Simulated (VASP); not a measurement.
**TiNb: equation of state with PBE**

TiNb:

```xyz
2
Lattice="1.6410 -2.3180 0.0000 1.6410 2.3180 0.0000 0.0000 0.0000 4.6459" Properties=species:S:1:pos:R:3 pbc="T T T"
Nb    0.0000    0.0000    0.0000
Ti    1.6410    0.0000    2.3230
```

The cell comes from a database or a generator and needn't be the stable form of this composition.

* Program: VASP 6.6.1
* Task: equation of state
* Functional: PBE
* Potentials or basis: VASP PAW PBE potentials, release 64 (Nb_sv, Ti_sv)
* Cutoff: 520 eV
* k mesh: 10 × 10 × 6
* Occupations: fermi-dirac, width 0.05 eV
* Spin: no spin polarisation

```
Equilibrium volume                        : 17.57 Å³/atom
Bulk modulus at fixed shape and positions : 136 GPa
Pressure derivative of the bulk modulus   : 3.5
```

Energy against volume, from the lowest point:
```
volume (Å³/atom)  energy (meV/atom)
          16.612              23.94
          16.966               9.11
          17.319               1.32
          17.673               0.00
          18.026               4.56
          18.380              14.51
          18.733              29.37
```

All runs of the series together: 6.1 min on 1 thread of AMD EPYC 9R45 96-Core Processor (Zen 5), with other jobs on the host.

Caveat: the cell was scaled at fixed shape and fractional positions, which overstates the stiffness of a crystal with free parameters, most of all of layers and chains.
